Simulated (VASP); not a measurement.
## YHSe: single point with RPBE+D3

Crystal: YHSe.

```
Y Se H
1.0
     3.84093    0.00000    0.00000
    -1.92047    3.32634    0.00000
     0.00000    0.00000    3.91555
Y Se H
1 1 1
Cartesian
  0.0000 0.0000 0.0000
  1.9205 1.1088 1.9578
  0.0000 2.2176 0.0000
```

The cell comes from a database or a generator and needn't be the stable form of this composition.

- Program: VASP 6.6.1
- Task: single point
- Functional: RPBE
- Dispersion: D3
- Potentials or basis: VASP PAW PBE potentials, release 64 (Y_sv, Se, H_s)
- Cutoff: 400 eV
- k mesh: 8 × 8 × 7
- Occupations: fermi-dirac, width 0.02 eV
- Spin: no spin polarisation

* Pressure: -0.9 GPa
* Band gap on the k mesh: 1.67 eV, indirect (least direct gap 2.05 eV)
* Dispersion energy per atom: -0.332 eV

Stress tensor (GPa, compression positive):
```
-0.73  0.00  0.00
 0.00 -0.73  0.00
 0.00  0.00 -1.16
```

Levels at points of the mesh, in eV from the valence-band top:
```csv
k point,band 7,band 8,band 9,band 10,band 11,band 12
"(0.00, 0.00, 0.00)",-1.51,-1.37,-1.37,1.67,4.00,4.00
"(0.50, 0.00, 0.00)",-2.19,-1.99,-1.29,2.89,3.54,4.54
```

It took 12 s on 1 thread of Intel(R) Xeon(R) 6975P-C (Granite Rapids), on a shared host, peak memory 0.19 GiB.

Caveat: the PAW data sets were made with another functional, which shifts forces and pressure a little; an odd mesh through Γ misses points on the zone boundary, where band edges often lie.
